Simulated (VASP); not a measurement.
Set up this calculation in VASP 6.6.1, as the native input.

| Item | Value |
| --- | --- |
| Task | single point |
| Functional | PBE |
| Potentials or basis | VASP PAW PBE potentials, release 64 (Ir, O, Ba_sv, Sr_sv) |
| Cutoff | 520 eV |
| k mesh | 3 × 3 × 3 |
| Occupations | gaussian, width 0.1 eV |
| Spin | no spin polarisation |
| Dipole correction | no |
| Further INCAR settings | ALGO = Normal; EDIFF = 1e-06; NBANDS = 44 |

The structure of Ba2SrIrO5 (a cell with a defect) lies in POSCAR:

```
Ba2SrIrO5
1.0
    5.9749094600      0.0000003700      0.0000002600
    2.9439990600      5.1992703900      0.0000003900
    2.9439990600      1.7162018400      4.9078573600
Ir O Ba Sr
1 5 2 1
Direct
    0.4990989878      0.5021139528      0.5078217421
    0.7410312852      0.7252170728      0.2786467544
    0.2293033627      0.7892079379      0.6632188741
    0.7748526894      0.2181150546      0.6472406349
    0.2486992556      0.2866649914      0.7572373341
    0.2821082447      0.7210830819      0.2557082558
    0.2509267807      0.2475611420      0.2519975108
    0.7652835746      0.7418577438      0.7463094876
    0.0062522712     -0.0044931376     -0.0090006691
```

The input as run:

INCAR

```
SYSTEM = Ba2SrIrO5
  ALGO = Normal
  EDIFF = 1E-6
  ENCUT = 520
  GGA = PE
  ISIF = 2
  ISMEAR = 0
  LASPH = .TRUE.
  LCHARG = .TRUE.
  LELF = .TRUE.
  LREAL = .FALSE.
  LVHAR = .TRUE.
  LWAVE = .FALSE.
  NBANDS = 44
  NELM = 60
  PREC = Accurate
  SIGMA = 0.1
```

KPOINTS

```
k-points
0
G
  3 3 3
  0 0 0
```

Potentials or basis: VASP PAW PBE potentials, release 64 (Ir, O, Ba_sv, Sr_sv).

Run with:

```sh
$ cat potpaw_PBE.64/Ir/POTCAR potpaw_PBE.64/O/POTCAR potpaw_PBE.64/Ba_sv/POTCAR potpaw_PBE.64/Sr_sv/POTCAR > POTCAR
$ mpirun -np 1 vasp_std > vasp.out
```

Results of the run:

The pressure is 6.4 GPa. The largest force is 0.274 eV/Å and the band gap on the k mesh is none (metal or under the smearing width).

Caveat: the k mesh is coarse (spacing up to 0.43 Å⁻¹), so the values aren't converged; an odd number of electrons without spin polarisation forces a metal; a magnetic or distorted state may lie lower.

Run time: 2.1 min on 1 thread of Intel(R) Xeon(R) Platinum 8375C CPU @ 2.90GHz (Ice Lake), with other jobs on the host, peak memory 0.38 GiB.
